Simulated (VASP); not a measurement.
# HfOs (P4/mmm) in VASP: further runs

HfOs is run at these levels: r2SCAN; tasks: single point.

Program: VASP 6.6.1. These are calculated values, not measurements. Logs are shortened: lines on timing, memory, paths and dates and some standing lists are left out, and cuts for length are marked.

### Step 1. The cell of the first run

The structure is tetragonal, space group P4/mmm (No. 123). Conventional cell: a = 3.239 Å, b = 3.239 Å, c = 3.288 Å, α = 90.00°, β = 90.00°, γ = 90.00°. Within 3.7 Å of Hf (site symmetry 4/mmm) lie 8 Os at 2.82 Å and 6 Hf at 3.24 to 3.29 Å. Os (site symmetry 4/mmm) has 8 Hf at 2.82 Å and 6 Os at 3.24 to 3.29 Å within 3.7 Å.

### Step 2. Single point, r2SCAN (strain +0.000 along x and y, +0.015 along z)

POSCAR reads:

```
HfOs
1.0
    3.2390000000      0.0000000000      0.0000000000
    0.0000000000      3.2390000000      0.0000000000
    0.0000000000      0.0000000000      3.2875850000
Hf Os
1 1
Direct
    0.0000000000      0.0000000000      0.0000000000
    0.5000000000      0.5000000000      0.5000000000
```

INCAR.step1 reads:

```
ALGO = Normal
EDIFF = 1E-4
ENCUT = 520
GGA = PE
ISMEAR = 0
LASPH = True
LCHARG = False
LREAL = False
LWAVE = True
NBANDS = 16
NELM = 60
PREC = Accurate
SIGMA = 0.15
```

INCAR.step2 reads:

```
ALGO = Normal
EDIFF = 1E-6
ENCUT = 520
ISIF = 2
ISMEAR = 0
ISTART = 1
LASPH = True
LCHARG = True
LELF = True
LMIXTAU = True
LREAL = False
LVHAR = True
LWAVE = False
METAGGA = R2SCAN
NBANDS = 16
NELM = 60
PREC = Accurate
SIGMA = 0.15
```

KPOINTS reads:

```
k-points
0
Gamma
  14 14 14
```

Potentials or basis: VASP PAW PBE potentials, release 64 (Hf_pv, Os).

Run with:

```console
$ cat potpaw_PBE.64/Hf_pv/POTCAR potpaw_PBE.64/Os/POTCAR > POTCAR
$ cp INCAR.step1 INCAR
$ mpirun -np 1 vasp_std > vasp.out
$ cp INCAR.step2 INCAR
$ mpirun -np 1 vasp_std > vasp.out
```

OUTCAR:

```text
EDIFF = 1E-6
   ENCUT = 520
   ISIF = 2
   ISMEAR = 0
   ISTART = 1
   LASPH = True
   LREAL = False
   METAGGA = R2SCAN
   NELM = 60
   PREC = Accurate

 ion  position               nearest neighbor table
   1  0.000  0.000  0.000-   2 2.82   2 2.82   2 2.82   2 2.82   2 2.82   2 2.82   2 2.82   2 2.82

   2  0.500  0.500  0.500-   1 2.82   1 2.82   1 2.82   1 2.82   1 2.82   1 2.82   1 2.82   1 2.82

  LATTYP: Found a simple tetragonal cell.
 ALAT       =     3.2390000000
 C/A-ratio  =     1.0150000000

  Lattice vectors:

 A1 = (   3.2390000000,   0.0000000000,   0.0000000000)
 A2 = (   0.0000000000,   3.2390000000,   0.0000000000)
 A3 = (   0.0000000000,   0.0000000000,   3.2875850000)

Analysis of symmetry for initial positions (statically):
=====================================================================
 Subroutine PRICEL returns:
 Original cell was already a primitive cell.

 Routine SETGRP: Setting up the symmetry group for a
 simple tetragonal supercell.

 Subroutine GETGRP returns: Found 16 space group operations
 (whereof 16 operations were pure point group operations)
 out of a pool of 16 trial point group operations.

The static configuration has the point symmetry D_4h.

Analysis of symmetry for dynamics (positions and initial velocities):
=====================================================================
 Subroutine PRICEL returns:
 Original cell was already a primitive cell.

 Routine SETGRP: Setting up the symmetry group for a
 simple tetragonal supercell.

 Subroutine GETGRP returns: Found 16 space group operations
 (whereof 16 operations were pure point group operations)
 out of a pool of 16 trial point group operations.

The dynamic configuration has the point symmetry D_4h.

 Subroutine INISYM returns: Found 16 space group operations
 (whereof 16 operations are pure point group operations),
 and found     1 'primitive' translations

----------------------------------------------------------------------------------------

                                     Primitive cell

  volume of cell :      34.4905

  direct lattice vectors                    reciprocal lattice vectors
     3.239000000  0.000000000  0.000000000     0.308737265  0.000000000  0.000000000
     0.000000000  3.239000000  0.000000000     0.000000000  0.308737265  0.000000000
     0.000000000  0.000000000  3.287585000     0.000000000  0.000000000  0.304174645

  length of vectors
     3.239000000  3.239000000  3.287585000     0.308737265  0.308737265  0.304174645

  position of ions in fractional coordinates (direct lattice)
     0.000000000  0.000000000  0.000000000
     0.500000000  0.500000000  0.500000000

  ion indices of the primitive-cell ions
   primitive index   ion index
                 1           1
                 2           2

----------------------------------------------------------------------------------------

 KPOINTS: k-points

Automatic generation of k-mesh.
 Grid dimensions read from file:
 generate k-points for:   14   14   14

 Generating k-lattice:

  Cartesian coordinates                     Fractional coordinates (reciprocal lattice)
     0.022052662  0.000000000  0.000000000     0.071428571  0.000000000  0.000000000
     0.000000000  0.022052662  0.000000000     0.000000000  0.071428571  0.000000000
     0.000000000  0.000000000  0.021726760     0.000000000  0.000000000  0.071428571

  Length of vectors
     0.022052662  0.022052662  0.021726760

  Shift w.r.t. Gamma in fractional coordinates (k-lattice)
     0.000000000  0.000000000  0.000000000

 Subroutine IBZKPT returns following result:
 ===========================================

 Found    288 irreducible k-points:

 Following reciprocal coordinates:
            Coordinates               Weight
  0.000000  0.000000  0.000000      1.000000
  0.071429  0.000000  0.000000      4.000000
  0.142857  0.000000  0.000000      4.000000
  0.214286  0.000000  0.000000      4.000000
  0.285714  0.000000  0.000000      4.000000
  0.357143  0.000000  0.000000      4.000000
[... 16 lines left out ...]
  0.285714  0.214286  0.000000      8.000000
  0.357143  0.214286  0.000000      8.000000
 [... further k-points ...]
   k-points           NKPTS =    288   k-points in BZ     NKDIM =    288   number of bands    NBANDS=     16
   number of dos      NEDOS =    301   number of ions     NIONS =      2
   total plane-waves  NPLWV =  13824
   dimension x,y,z NGX =    24 NGY =   24 NGZ =   24
   dimension x,y,z NGXF=    48 NGYF=   48 NGZF=   48
   ions per type =               1   1
   NGX,Y,Z   is equivalent  to a cutoff of  12.32, 12.32, 12.14 a.u.
   NGXF,Y,Z  is equivalent  to a cutoff of  24.64, 24.64, 24.27 a.u.
 SYSTEM =  unknown system
   PREC   = accura    normal or accurate (medium, high low for compatibility)
   ISTART =      1    job   : 0-new  1-cont  2-samecut
   ICHARG =      0    charge: 1-file 2-atom 10-const
   ISPIN  =      1    spin polarized calculation?
   LNONCOLLINEAR =      F non collinear calculations
   LSORBIT =      F    spin-orbit coupling
   LASPH  =      T    aspherical Exc in radial PAW
   ENCUT  =  520.0 eV  38.22 Ry    6.18 a.u.   6.02  6.02  6.11*2*pi/ulx,y,z
   NELM   =     60;   NELMIN=  2; NELMDL=  0     # of ELM steps
   EDIFF  = 0.1E-05   stopping-criterion for ELM
   LREAL  =      F    real-space projection
   EDIFFG = 0.1E-04   stopping-criterion for IOM
   NSW    =      0    number of steps for IOM
   IBRION =     -1    ionic relax: 0-MD 1-quasi-New 2-CG
   NFREE  =      0    steps in history (QN), initial steepest desc. (CG)
   ISIF   =      2    stress and relaxation
   ISYM   =      2    0-nonsym 1-usesym 2-fastsym
   POTIM  = 0.5000    time-step for ionic-motion
   TEBEG  =    0.0;   TEEND  =   0.0 temperature during run
   PSTRESS=    0.0 pullay stress
   NELECT =      18.0000    total number of electrons
   NUPDOWN=      -1.0000    fix difference up-down
   EMIN   =  10.00;   EMAX   =-10.00  energy-range for DOS
   EFERMI =   0.00;   METHOD = LEGACY
   ISMEAR =     0;   SIGMA  =   0.15  broadening in eV -4-tet -1-fermi 0-gaus
   EFERMI_NEDOS =   21; number of points for ismear=-14 and -15
   IALGO  =     38    algorithm
   IMIX   =      4    mixing-type and parameters
     AMIX     =   0.40;   BMIX     =  1.00
     AMIX_MAG =   1.60;   BMIX_MAG =  1.00
  volume/ion in A,a.u.               =      17.25       116.38
  Fermi-wavevector in a.u.,A,eV,Ry     =   1.318052  2.490758 23.636889  1.737262
  Thomas-Fermi vector in A             =   2.448050
   LORBIT       =      0    0 simple, 1 ext, 2 COOP (PROOUT), +10 PAW based schemes
   METAGGA = R2SCAN    functional components
   LHFCALC =     F    Hartree Fock is set to
   AEXX    =    0.0000 exact exchange contribution
   IVDW    =     0    specifies the selected vdW correction
   LEPSILON=     F    determine dielectric tensor
   LRPA    =     F    only Hartree local field effects (RPA)
 non-spin polarized calculation
 Gauss-broadening in eV      SIGMA  =   0.15
  energy-cutoff  :      520.00
  volume of cell :       34.49
 maximum number of plane-waves:       946
   NGX = 13   NGY = 13   NGZ = 13

 number of electron      18.0000003 magnetization

 Free energy of the ion-electron system (eV)
  ---------------------------------------------------
  ext. energy  EPLUGINS =         0.00000000
  ---------------------------------------------------
  free energy    TOTEN  =       -99.82079224 eV

  energy without entropy =      -99.81891420  energy(sigma->0) =      -99.81985322

 E-fermi :   6.8026     XC(G=0): -13.7535

 val. band max:        6.7975384780   @ k =   0.0714   0.0714   0.4286
 cond. band min:       6.8130571003   @ k =   0.5000   0.1429   0.5000
 fundamental gap:      0.0155186222
 Fermi energy:         6.8025510644

 k-point     1 :       0.0000    0.0000    0.0000
  band No.  band energies     occupation
      1     -24.7656      2.00000
      2     -24.7519      2.00000
      3     -24.7519      2.00000
      4      -2.5421      2.00000
      5       1.4535      2.00000
      6       1.4984      2.00000
[... 8 lines left out ...]
     15      14.7852      0.00000
     16      15.2096      0.00000

 k-point     2 :       0.0714    0.0000    0.0000
  band No.  band energies     occupation
      1     -24.7727      2.00000
      2     -24.7648      2.00000
      3     -24.7510      2.00000
      4      -2.4210      2.00000
      5       1.5162      2.00000
      6       1.5811      2.00000
[... 8 lines left out ...]
     15      14.7887      0.00000
     16      15.6560      0.00000

 k-point     3 :       0.1429    0.0000    0.0000
  band No.  band energies     occupation
      1     -24.8305      2.00000
      2     -24.7624      2.00000
      3     -24.7485      2.00000
      4      -2.0654      2.00000
      5       1.6890      2.00000
      6       1.8236      2.00000
[... 8 lines left out ...]
     15      13.8399      0.00000
     16      17.1449      0.00000

 k-point     4 :       0.2143    0.0000    0.0000
  band No.  band energies     occupation
      1     -24.9130      2.00000
      2     -24.7589      2.00000
      3     -24.7448      2.00000
      4      -1.4984      2.00000
      5       1.9633      2.00000
      6       2.1679      2.00000
[... 8 lines left out ...]
     15      12.9200      0.00000
     16      18.7931      0.00000

 k-point     5 :       0.2857    0.0000    0.0000
  band No.  band energies     occupation
      1     -25.0030      2.00000
      2     -24.7550      2.00000
      3     -24.7408      2.00000
      4      -0.7588      2.00000
      5       2.3238      2.00000
      6       2.5046      2.00000
[... 8 lines left out ...]
     15      12.5450      0.00000
     16      18.7216      0.00000

 k-point     6 :       0.3571    0.0000    0.0000
  band No.  band energies     occupation
      1     -25.0829      2.00000
      2     -24.7515      2.00000
      3     -24.7371      2.00000
      4       0.0940      2.00000
      5       2.6746      2.00000
      6       2.7353      2.00000
[... 8 lines left out ...]
     15      12.7735      0.00000
     16      18.7216      0.00000

 k-point     7 :       0.4286    0.0000    0.0000
  band No.  band energies     occupation
      1     -25.1375      2.00000
      2     -24.7491      2.00000
      3     -24.7346      2.00000
      4       0.9577      2.00000
      5       2.5340      2.00000
      6       3.1100      2.00000
[... 8 lines left out ...]
     15      13.1908      0.00000
     16      18.7216      0.00000

 k-point     8 :       0.5000    0.0000    0.0000
  band No.  band energies     occupation
      1     -25.1568      2.00000
      2     -24.7482      2.00000
      3     -24.7337      2.00000
      4       1.4940      2.00000
      5       2.2525      2.00000
      6       3.2778      2.00000
[... 8 lines left out ...]
     15      13.3941      0.00000
     16      18.7215      0.00000

 k-point     9 :       0.0714    0.0714    0.0000
  band No.  band energies     occupation
      1     -24.7748      2.00000
      2     -24.7685      2.00000
      3     -24.7638      2.00000
      4      -2.3020      2.00000
      5       1.5825      2.00000
      6       1.6588      2.00000
[... 8 lines left out ...]
     15      15.1783      0.00000
     16      15.8626      0.00000
[... 172 lines left out ...]
 k-point    19 :       0.3571    0.1429    0.0000
  band No.  band energies     occupation
      1     -25.0698      2.00000
      2     -24.8048      2.00000
      3     -24.7443      2.00000
      4       0.3112      2.00000
      5       2.5319      2.00000
      6       3.1300      2.00000
[... 8 lines left out ...]
     15      13.2087      0.00000
     16      18.7208      0.00000

 k-point    20 :       0.4286    0.1429    0.0000
  band No.  band energies     occupation
      1     -25.1225      2.00000
      2     -24.8007      2.00000
      3     -24.7412      2.00000
      4       1.0545      2.00000
      5       2.3847      2.00000
      6       3.3298      2.00000
[... 8 lines left out ...]
     15      13.3418      0.00000
     16      18.7211      0.00000

 k-point    21 :       0.5000    0.1429    0.0000
  band No.  band energies     occupation
      1     -25.1412      2.00000
      2     -24.7993      2.00000
      3     -24.7401      2.00000
      4       1.5233      2.00000
      5       2.1072      2.00000
      6       3.4215      2.00000
[... 8 lines left out ...]
     15      13.4599      0.00000
     16      18.7211      0.00000

 k-point    22 :       0.2143    0.2143    0.0000
  band No.  band energies     occupation
      1     -24.9111      2.00000
      2     -24.8801      2.00000
      3     -24.7482      2.00000
      4      -0.6530      2.00000
      5       2.2626      2.00000
      6       2.8854      2.00000
[... 8 lines left out ...]
     15      14.6852      0.00000
     16      17.0268      0.00000

 k-point    23 :       0.2857    0.2143    0.0000
  band No.  band energies     occupation
      1     -24.9825      2.00000
      2     -24.8832      2.00000
      3     -24.7421      2.00000
      4      -0.0936      2.00000
      5       2.3443      2.00000
      6       3.3216      2.00000
[... 8 lines left out ...]
     15      14.0991      0.00000
     16      17.7128      0.00000

 k-point    24 :       0.3571    0.2143    0.0000
  band No.  band energies     occupation
      1     -25.0559      2.00000
      2     -24.8759      2.00000
      3     -24.7365      2.00000
      4       0.5060      2.00000
      5       2.3032      2.00000
      6       3.6330      2.00000
[... 8 lines left out ...]
     15      13.5807      0.00000
     16      18.6218      0.00000

 [... further k-points ...]

------------------------ aborting loop because EDIFF is reached ----------------------------------------

  FORCE on cell =-STRESS in cart. coord.  units (eV):
  Direction    XX          YY          ZZ          XY          YZ          ZX
  --------------------------------------------------------------------------------------
  -------------------------------------------------------------------------------------
  Total       -0.4193698     -0.4193698     -1.4292816      0.0000000      0.0000000     -0.0000000
  in kB      -19.4808904    -19.4808904    -66.3941006      0.0000000      0.0000000     -0.0000000
  external PRESSURE =     -35.1186271 kB  Pullay stress =       0.0000000 kB

 VOLUME and BASIS-vectors are now :
 -----------------------------------------------------------------------------
  energy-cutoff  :      520.00
  volume of cell :       34.49
      direct lattice vectors                 reciprocal lattice vectors
     3.239000000  0.000000000  0.000000000     0.308737265  0.000000000  0.000000000
     0.000000000  3.239000000  0.000000000     0.000000000  0.308737265  0.000000000
     0.000000000  0.000000000  3.287585000     0.000000000  0.000000000  0.304174645

 POSITION                                       TOTAL-FORCE (eV/Angst)
 -----------------------------------------------------------------------------------
      0.00000      0.00000      0.00000         0.000000      0.000000      0.000000
      1.61950      1.61950      1.64379         0.000000      0.000000      0.000000
 -----------------------------------------------------------------------------------
    total drift:                                0.000000      0.000000     -0.000000

  FREE ENERGIE OF THE ION-ELECTRON SYSTEM (eV)
  ---------------------------------------------------
  free  energy   TOTEN  =       -99.8207922423 eV

  energy  without entropy=      -99.8189142045  energy(sigma->0) =      -99.81985322
```

Run time: 6.2 min. Hardware: 1 thread of AMD EPYC 7R13 (Zen 3), shared host; peak memory 0.26 GiB.

Results:

| Quantity | Value |
| --- | --- |
| Free energy | -99.8208 eV |
| Pressure | -3.5 GPa |
| Band gap on the k mesh | zero (bands 9 and 10 overlap by 1.47 eV) |

Levels at points of the mesh, in eV from the Fermi level:
```tsv
k point	band 5	band 6	band 7	band 8	band 9	band 10	band 11	band 12	band 13	band 14
(0.00, 0.00, 0.00)	-5.35	-5.30	-1.70	-1.70	-1.54	2.70	2.93	6.24	6.26	6.26
(0.50, 0.00, 0.00)	-4.55	-3.52	-2.01	-1.89	-0.80	-0.70	1.33	1.38	1.57	4.36
(0.50, 0.50, 0.00)	-5.72	-3.57	-3.57	0.76	0.76	0.81	1.02	3.69	6.48	6.53
(0.00, 0.00, 0.50)	-4.67	-3.56	-1.88	-1.88	-0.78	-0.71	1.04	1.63	1.63	4.45
(0.50, 0.00, 0.50)	-5.73	-3.40	-3.39	0.62	0.64	0.65	0.90	3.40	6.35	6.48
(0.50, 0.50, 0.50)	-3.42	-3.42	-2.15	-2.04	-2.04	0.77	0.91	4.48	6.53	6.68
```

Caveat: the cell differs from its parent crystal (strain +0.000 along x and y, +0.015 along z); the cell stands under tension; the PAW data sets were made with another functional, which shifts forces and pressure a little; spin-orbit coupling is left out, which moves the levels of the heavy elements.

### Step 3. Single point, r2SCAN (strain +0.030 along x and y, -0.030 along z)

POSCAR reads:

```
HfOs
1.0
    3.3361700000      0.0000000000      0.0000000000
    0.0000000000      3.3361700000      0.0000000000
    0.0000000000      0.0000000000      3.1418300000
Hf Os
1 1
Direct
    0.0000000000      0.0000000000      0.0000000000
    0.5000000000      0.5000000000      0.5000000000
```

INCAR.step1 reads:

```
ALGO = Normal ; EDIFF = 1E-4
ENCUT = 520 ; GGA = PE
ISMEAR = 0 ; LASPH = True
LCHARG = False ; LREAL = False
LWAVE = True ; NBANDS = 16
NELM = 100 ; PREC = Accurate
SIGMA = 0.15
```

INCAR.step2 reads:

```
ALGO = Normal ; EDIFF = 1E-6
ENCUT = 520 ; ISIF = 2
ISMEAR = 0 ; ISTART = 1
LASPH = True ; LCHARG = True
LELF = True ; LMIXTAU = True
LREAL = False ; LVHAR = True
LWAVE = False ; METAGGA = R2SCAN
NBANDS = 16 ; NELM = 100
PREC = Accurate ; SIGMA = 0.15
```

KPOINTS is that of step 2.

Potentials or basis: VASP PAW PBE potentials, release 64 (Hf_pv, Os).

Run with:

```console
$ cat potpaw_PBE.64/Hf_pv/POTCAR potpaw_PBE.64/Os/POTCAR > POTCAR
$ cp INCAR.step1 INCAR
$ mpirun -np 1 vasp_std > vasp.out
$ cp INCAR.step2 INCAR
$ mpirun -np 1 vasp_std > vasp.out
```

It took 8.2 min on 1 thread of AMD EPYC 7R13 (Zen 3), shared host; peak memory 0.27 GiB.

Results (log left out):

- Free energy: -99.7275 eV
- Pressure: -6.2 GPa
- Band gap on the k mesh: zero (bands 9 and 10 overlap by 1.42 eV)

Stress tensor (GPa, compression positive):
```
-12.64   0.00   0.00
  0.00 -12.64   0.00
  0.00   0.00   6.65
```

Levels at points of the mesh, in eV from the Fermi level:
```
           k point  band 5  band 6  band 7  band 8  band 9  band 10  band 11  band 12  band 13  band 14
(0.00, 0.00, 0.00)   -5.31   -5.14   -2.03   -1.38   -1.38     2.25     3.21     6.14     6.14     6.20
(0.50, 0.00, 0.00)   -4.73   -3.51   -2.04   -1.55   -0.82    -0.62     0.82     1.32     2.12     4.49
(0.50, 0.50, 0.00)   -5.70   -2.90   -2.90    0.31    0.34     0.34     0.43     2.68     5.93     6.39
(0.00, 0.00, 0.50)   -4.24   -3.36   -2.10   -2.10   -0.99    -0.46     1.09     1.09     2.01     4.09
(0.50, 0.00, 0.50)   -5.63   -3.63   -3.60    0.48    0.81     0.81     1.55     3.75     6.18     6.52
(0.50, 0.50, 0.50)   -3.48   -3.26   -2.20   -2.20   -1.74     0.58     0.98     4.53     6.24     6.59
```

Caveat: the cell differs from its parent crystal (strain +0.030 along x and y, -0.030 along z); the stress differs along the axes, from -13 to 7 GPa; the PAW data sets were made with another functional, which shifts forces and pressure a little; spin-orbit coupling is left out, which moves the levels of the heavy elements.

The gap in the log of VASP goes by the Fermi energy; the results here count the filled bands.